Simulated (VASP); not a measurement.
# InBi (F-43m) in VASP: notebook, part 2 of 2

VASP 6.6.1. The steps go on from the part before.

## Step 3: Electric field gradients, LDA

File INCAR:

```
SYSTEM = InBi
  PREC = Accurate
  ENCUT = 400
  EDIFF = 1E-8
  ISMEAR = -1
  SIGMA = 0.05
  LREAL = .False.
  LASPH = .True.
  NELM = 120
  ALGO = Normal
  ISIF = 2
  LWAVE = .False.
  LCHARG = .False.
  LEFG = .True.
  NBANDS = 21
  GGA_COMPAT = .False.
```

File KPOINTS:

```
Automatic mesh
0
Gamma
  9 9 9
  0 0 0
```

File POSCAR:

```
InBi
1.0
    0.0000000000      3.3835383100      3.3835383100
    3.3835383100      0.0000000000      3.3835383100
    3.3835383100      3.3835383100      0.0000000000
In Bi
1 1
Direct
    0.0000000000      0.0000000000      0.0000000000
    0.2500000000      0.2500000000      0.2500000000
```

Potentials or basis: VASP PAW LDA potentials, release 64 (In_d, Bi_d).

Launch:

```console
$ cat potpaw_LDA.64/In_d/POTCAR potpaw_LDA.64/Bi_d/POTCAR > POTCAR
$ mpirun -np 1 vasp_std > vasp.out
```

OUTCAR:

```text
SYSTEM = InBi
   PREC = Accurate
   ENCUT = 400
   EDIFF = 1E-8
   ISMEAR = -1
   LREAL = .False.
   LASPH = .True.
   NELM = 120
   ISIF = 2

 ion  position               nearest neighbor table
   1  0.000  0.000  0.000-   2 2.93   2 2.93   2 2.93   2 2.93
   2  0.250  0.250  0.250-   1 2.93   1 2.93   1 2.93   1 2.93

  LATTYP: Found a face centered cubic cell.
 ALAT       =     6.7670766200

  Lattice vectors:

 A1 = (   0.0000000000,   3.3835383100,   3.3835383100)
 A2 = (   3.3835383100,   0.0000000000,   3.3835383100)
 A3 = (   3.3835383100,   3.3835383100,   0.0000000000)

Analysis of symmetry for initial positions (statically):
=====================================================================
 Subroutine PRICEL returns:
 Original cell was already a primitive cell.

 Routine SETGRP: Setting up the symmetry group for a
 face centered cubic supercell.

 Subroutine GETGRP returns: Found 24 space group operations
 (whereof 24 operations were pure point group operations)
 out of a pool of 48 trial point group operations.

The static configuration has the point symmetry T_d .

Analysis of symmetry for dynamics (positions and initial velocities):
=====================================================================
 Subroutine PRICEL returns:
 Original cell was already a primitive cell.

 Routine SETGRP: Setting up the symmetry group for a
 face centered cubic supercell.

 Subroutine GETGRP returns: Found 24 space group operations
 (whereof 24 operations were pure point group operations)
 out of a pool of 48 trial point group operations.

The dynamic configuration has the point symmetry T_d .

 Subroutine INISYM returns: Found 24 space group operations
 (whereof 24 operations are pure point group operations),
 and found     1 'primitive' translations

----------------------------------------------------------------------------------------

                                     Primitive cell

  volume of cell :      77.4717

  direct lattice vectors                    reciprocal lattice vectors
     0.000000000  3.383538310  3.383538310    -0.147774298  0.147774298  0.147774298
     3.383538310  0.000000000  3.383538310     0.147774298 -0.147774298  0.147774298
     3.383538310  3.383538310  0.000000000     0.147774298  0.147774298 -0.147774298

  length of vectors
     4.785045767  4.785045767  4.785045767     0.255952593  0.255952593  0.255952593

  position of ions in fractional coordinates (direct lattice)
     0.000000000  0.000000000  0.000000000
     0.250000000  0.250000000  0.250000000

  ion indices of the primitive-cell ions
   primitive index   ion index
                 1           1
                 2           2

----------------------------------------------------------------------------------------

 KPOINTS: Automatic mesh

Automatic generation of k-mesh.
 Grid dimensions read from file:
[... 68 lines left out ...]
   NSW    =      0    number of steps for IOM
   IBRION =     -1    ionic relax: 0-MD 1-quasi-New 2-CG
   NFREE  =      0    steps in history (QN), initial steepest desc. (CG)
   ISIF   =      2    stress and relaxation
   ISYM   =      2    0-nonsym 1-usesym 2-fastsym
   POTIM  = 0.5000    time-step for ionic-motion
   TEBEG  =    0.0;   TEEND  =   0.0 temperature during run
   PSTRESS=    0.0 pullay stress
   NELECT =      28.0000    total number of electrons
   NUPDOWN=      -1.0000    fix difference up-down
   EMIN   =  10.00;   EMAX   =-10.00  energy-range for DOS
   EFERMI =   0.00;   METHOD = LEGACY
   ISMEAR =    -1;   SIGMA  =   0.05  broadening in eV -4-tet -1-fermi 0-gaus
   EFERMI_NEDOS =   21; number of points for ismear=-14 and -15
   IALGO  =     38    algorithm
   IMIX   =      4    mixing-type and parameters
     AMIX     =   0.40;   BMIX     =  1.00
     AMIX_MAG =   1.60;   BMIX_MAG =  1.00
  volume/ion in A,a.u.               =      38.74       261.40
  Fermi-wavevector in a.u.,A,eV,Ry     =   1.166129  2.203663 18.501960  1.359856
  Thomas-Fermi vector in A             =   2.302646
   LORBIT       =      0    0 simple, 1 ext, 2 COOP (PROOUT), +10 PAW based schemes
   GGA     = CA    functional components
   LHFCALC =     F    Hartree Fock is set to
   AEXX    =    0.0000 exact exchange contribution
   IVDW    =     0    specifies the selected vdW correction
   LEPSILON=     F    determine dielectric tensor
   LRPA    =     F    only Hartree local field effects (RPA)
 non-spin polarized calculation
  energy-cutoff  :      400.00
  volume of cell :       77.47
 maximum number of plane-waves:      1420
   NGX = 15   NGY = 15   NGZ = 15

 number of electron      27.9999980 magnetization

 Free energy of the ion-electron system (eV)
  ---------------------------------------------------
  ext. energy  EPLUGINS =         0.00000000
  ---------------------------------------------------
  free energy    TOTEN  =        -7.67457573 eV

  energy without entropy =       -7.67103054  energy(sigma->0) =       -7.67280313

 E-fermi :   4.1176     XC(G=0):  -8.7985

 val. band max:        4.0860477130   @ k =   0.1111   0.0000   0.0000
 cond. band min:       4.1521417092   @ k =   0.3333   0.0000   0.0000
 fundamental gap:      0.0660939962
 Fermi energy:         4.1176402032

 k-point     1 :       0.0000    0.0000    0.0000
  band No.  band energies     occupation
      1     -18.2119      2.00000
      2     -18.2119      2.00000
      3     -18.2119      2.00000
      4     -18.1841      2.00000
      5     -18.1841      2.00000
      6     -10.3400      2.00000
[... 565 lines left out ...]
     20      13.5532      0.00000
     21      14.4898      0.00000

 [... further k-points ...]

------------------------ aborting loop because EDIFF is reached ----------------------------------------

  FORCE on cell =-STRESS in cart. coord.  units (eV):
  Direction    XX          YY          ZZ          XY          YZ          ZX
  --------------------------------------------------------------------------------------
  -------------------------------------------------------------------------------------
  Total       -0.9010018     -0.9010018     -0.9010018      0.0000000      0.0000000      0.0000000
  in kB      -18.6334369    -18.6334369    -18.6334369      0.0000000      0.0000000      0.0000000
  external PRESSURE =     -18.6334369 kB  Pullay stress =       0.0000000 kB

 VOLUME and BASIS-vectors are now :
 -----------------------------------------------------------------------------
  energy-cutoff  :      400.00
  volume of cell :       77.47
      direct lattice vectors                 reciprocal lattice vectors
     0.000000000  3.383538310  3.383538310    -0.147774298  0.147774298  0.147774298
     3.383538310  0.000000000  3.383538310     0.147774298 -0.147774298  0.147774298
     3.383538310  3.383538310  0.000000000     0.147774298  0.147774298 -0.147774298

 POSITION                                       TOTAL-FORCE (eV/Angst)
 -----------------------------------------------------------------------------------
      0.00000      0.00000      0.00000         0.000000      0.000000      0.000000
      1.69177      1.69177      1.69177        -0.000000     -0.000000     -0.000000
 -----------------------------------------------------------------------------------
    total drift:                               -0.000000     -0.000000     -0.000000

  FREE ENERGIE OF THE ION-ELECTRON SYSTEM (eV)
  ---------------------------------------------------
  free  energy   TOTEN  =        -7.6745757304 eV

  energy  without entropy=       -7.6710305356  energy(sigma->0) =       -7.67280313

 Electric field gradients (V/A^2)
---------------------------------------------------------------------
 ion       V_xx      V_yy      V_zz      V_xy      V_xz      V_yz
---------------------------------------------------------------------
   1      -0.000    -0.000    -0.000     0.002     0.002     0.002
   2       0.000    -0.000     0.000     0.002     0.002     0.002
---------------------------------------------------------------------

 Electric field gradients after diagonalization (V/A^2)
 (convention: |V_zz| > |V_xx| > |V_yy|)
----------------------------------------------------------------------
 ion       V_xx      V_yy      V_zz     asymmetry (V_yy - V_xx)/ V_zz
----------------------------------------------------------------------
   1      -0.002    -0.002     0.005       0.000
   2      -0.002    -0.002     0.005       0.000
----------------------------------------------------------------------

           NMR quadrupolar parameters

 Cq : quadrupolar parameter    Cq=e*Q*V_zz/h
 eta: asymmetry parameters     (V_yy - V_xx)/ V_zz
 Q  : nuclear electric quadrupole moment in mb (millibarn)
----------------------------------------------------------------------
 ion       Cq(MHz)       eta       Q (mb)
----------------------------------------------------------------------
   1       0.000       0.000       1.000
   2       0.000       0.000       1.000
----------------------------------------------------------------------
```

OSZICAR:

```text
N       E                     dE             d eps       ncg     rms          rms(c)
DAV:   1     0.243236651726E+03    0.24324E+03   -0.12348E+04  1470   0.132E+03
DAV:   2     0.134673319311E+02   -0.22977E+03   -0.22523E+03  1495   0.370E+02
DAV:   3    -0.699308892017E+01   -0.20460E+02   -0.20366E+02  1758   0.133E+02
DAV:   4    -0.773381048420E+01   -0.74072E+00   -0.74043E+00  1794   0.280E+01
DAV:   5    -0.777697146305E+01   -0.43161E-01   -0.43160E-01  2242   0.557E+00    0.297E+00
DAV:   6    -0.769724494111E+01    0.79727E-01   -0.10810E-01  1984   0.433E+00    0.162E+00
DAV:   7    -0.767552644125E+01    0.21718E-01   -0.50298E-02  2305   0.211E+00    0.302E-01
DAV:   8    -0.767451169228E+01    0.10147E-02   -0.52308E-03  1864   0.871E-01    0.117E-01
DAV:   9    -0.767456820636E+01   -0.56514E-04   -0.42447E-04  2057   0.170E-01    0.424E-02
DAV:  10    -0.767457293547E+01   -0.47291E-05   -0.38738E-05  1839   0.625E-02    0.787E-03
DAV:  11    -0.767457550260E+01   -0.25671E-05   -0.40513E-06  2144   0.201E-02    0.391E-03
DAV:  12    -0.767457572605E+01   -0.22345E-06   -0.49920E-07  1705   0.631E-03    0.186E-03
DAV:  13    -0.767457573044E+01   -0.43847E-08   -0.41277E-08  1660   0.142E-03
   1 F= -.76745757E+01 E0= -.76728031E+01  d E =-.354519E-02
```

Run time: 27 s. Hardware: 1 thread of Intel Xeon (Emerald Rapids), shared host; peak memory 0.17 GiB.

Results:

* Free energy: -7.6746 eV
* Pressure: -1.9 GPa
* Band gap on the k mesh: zero (bands 14 and 15 overlap by 0.24 eV)
* Largest electric field gradient by atom: under 0.05 V/Å² on every atom

Levels at points of the mesh, in eV from the Fermi level:
| k point | band 11 | band 12 | band 13 | band 14 | band 15 | band 16 | band 17 | band 18 |
| --- | --- | --- | --- | --- | --- | --- | --- | --- |
| (0.00, 0.00, 0.00) | -11.46 | -1.90 | 0.12 | 0.12 | 0.12 | 2.93 | 2.93 | 2.93 |

Caveat: spin-orbit coupling is left out, which moves the levels of the heavy elements.

## Step 4: Electric field gradients, PBEsol

File INCAR:

```
SYSTEM = InBi
PREC = Accurate
ENCUT = 400
EDIFF = 1E-8
ISMEAR = -1
SIGMA = 0.05
LREAL = .False.
LASPH = .True.
NELM = 120
ALGO = Normal
ISIF = 2
LWAVE = .False.
LCHARG = .False.
GGA = PS
LEFG = .True.
NBANDS = 21
GGA_COMPAT = .False.
```

File KPOINTS:

```
regular mesh
0
Gamma
  4 4 4
  0 0 0
```

POSCAR is that of step 3.

Potentials or basis: VASP PAW PBE potentials, release 64 (In_d, Bi_d).

Launch:

```console
$ cat potpaw_PBE.64/In_d/POTCAR potpaw_PBE.64/Bi_d/POTCAR > POTCAR
$ mpirun -np 1 vasp_std > vasp.out
```

OUTCAR:

```text
SYSTEM = InBi
   PREC = Accurate
   ENCUT = 400
   EDIFF = 1E-8
   ISMEAR = -1
   LREAL = .False.
   LASPH = .True.
   NELM = 120
   ISIF = 2
   GGA = PS

 ion  position               nearest neighbor table
   1  0.000  0.000  0.000-   2 2.93   2 2.93   2 2.93   2 2.93
   2  0.250  0.250  0.250-   1 2.93   1 2.93   1 2.93   1 2.93

  LATTYP: Found a face centered cubic cell.
 ALAT       =     6.7670766200

  Lattice vectors:

 A1 = (   0.0000000000,   3.3835383100,   3.3835383100)
 A2 = (   3.3835383100,   0.0000000000,   3.3835383100)
[... 384 lines left out ...]
  ---------------------------------------------------
  free  energy   TOTEN  =        -7.0293045055 eV

  energy  without entropy=       -7.0243062442  energy(sigma->0) =       -7.02680537

 Electric field gradients (V/A^2)
---------------------------------------------------------------------
 ion       V_xx      V_yy      V_zz      V_xy      V_xz      V_yz
---------------------------------------------------------------------
   1       0.000     0.000     0.000     0.002     0.002     0.002
   2      -0.000    -0.000    -0.000     0.002     0.002     0.002
---------------------------------------------------------------------

 Electric field gradients after diagonalization (V/A^2)
 (convention: |V_zz| > |V_xx| > |V_yy|)
----------------------------------------------------------------------
 ion       V_xx      V_yy      V_zz     asymmetry (V_yy - V_xx)/ V_zz
----------------------------------------------------------------------
   1      -0.002    -0.002     0.005       0.000
   2      -0.002    -0.002     0.005       0.000
----------------------------------------------------------------------

           NMR quadrupolar parameters

 Cq : quadrupolar parameter    Cq=e*Q*V_zz/h
 eta: asymmetry parameters     (V_yy - V_xx)/ V_zz
 Q  : nuclear electric quadrupole moment in mb (millibarn)
----------------------------------------------------------------------
 ion       Cq(MHz)       eta       Q (mb)
----------------------------------------------------------------------
   1       0.000       0.000       1.000
   2       0.000       0.000       1.000
----------------------------------------------------------------------
```

It took 14 s on 1 thread of Intel Xeon 8481C, shared host; peak memory 0.17 GiB.

What came out:

| Item | Value |
| --- | --- |
| Free energy | -7.0293 eV |
| Pressure | -0.3 GPa |
| Band gap on the k mesh | zero (bands 14 and 15 overlap by 0.24 eV) |
| Largest electric field gradient by atom | under 0.05 V/Å² on every atom |

Levels at points of the mesh, in eV from the Fermi level:
| k point | band 11 | band 12 | band 13 | band 14 | band 15 | band 16 | band 17 | band 18 |
| --- | --- | --- | --- | --- | --- | --- | --- | --- |
| (0.00, 0.00, 0.00) | -11.33 | -1.74 | 0.24 | 0.24 | 0.24 | 3.04 | 3.04 | 3.04 |
| (0.50, 0.00, 0.00) | -10.44 | -5.28 | -0.70 | -0.70 | 0.00 | 3.90 | 3.90 | 5.85 |
| (0.50, 0.50, 0.00) | -10.11 | -5.51 | -1.85 | -1.85 | 1.29 | 1.42 | 7.67 | 7.67 |

Caveat: the k points lie up to 0.40 Å⁻¹ apart; the PAW data sets were made with another functional, which shifts forces and pressure a little; spin-orbit coupling is left out, which moves the levels of the heavy elements.

## Step 5: The runs side by side

| level | potentials or basis | k mesh | cutoff (eV) | gap on the mesh (eV) | pressure (GPa) |
| --- | --- | --- | --- | --- | --- |
| r2SCAN | VASP PAW PBE potentials, release 64 (In_d, Bi_d) | 9 × 9 × 9 | 440 | none | -0.1 |
| LDA | VASP PAW LDA potentials, release 64 (In_d, Bi_d) | 9 × 9 × 9 | 400 | none | -1.9 |
| PBEsol | VASP PAW PBE potentials, release 64 (In_d, Bi_d) | 4 × 4 × 4 | 400 | none | -0.3 |

Alike in all rows: task electric field gradients; no spin polarisation; cell as given; smearing fermi-dirac 0.05 eV.

Caveats: some runs use coarse meshes; spin-orbit coupling is left out, which moves the levels of the heavy elements; the PAW data sets were made with another functional, which shifts forces and pressure a little (at least some runs).

Total energies depend on the potentials used, so only differences within one code and one set of settings carry meaning.

The gap in the log of VASP goes by the Fermi energy; the results here count the filled bands.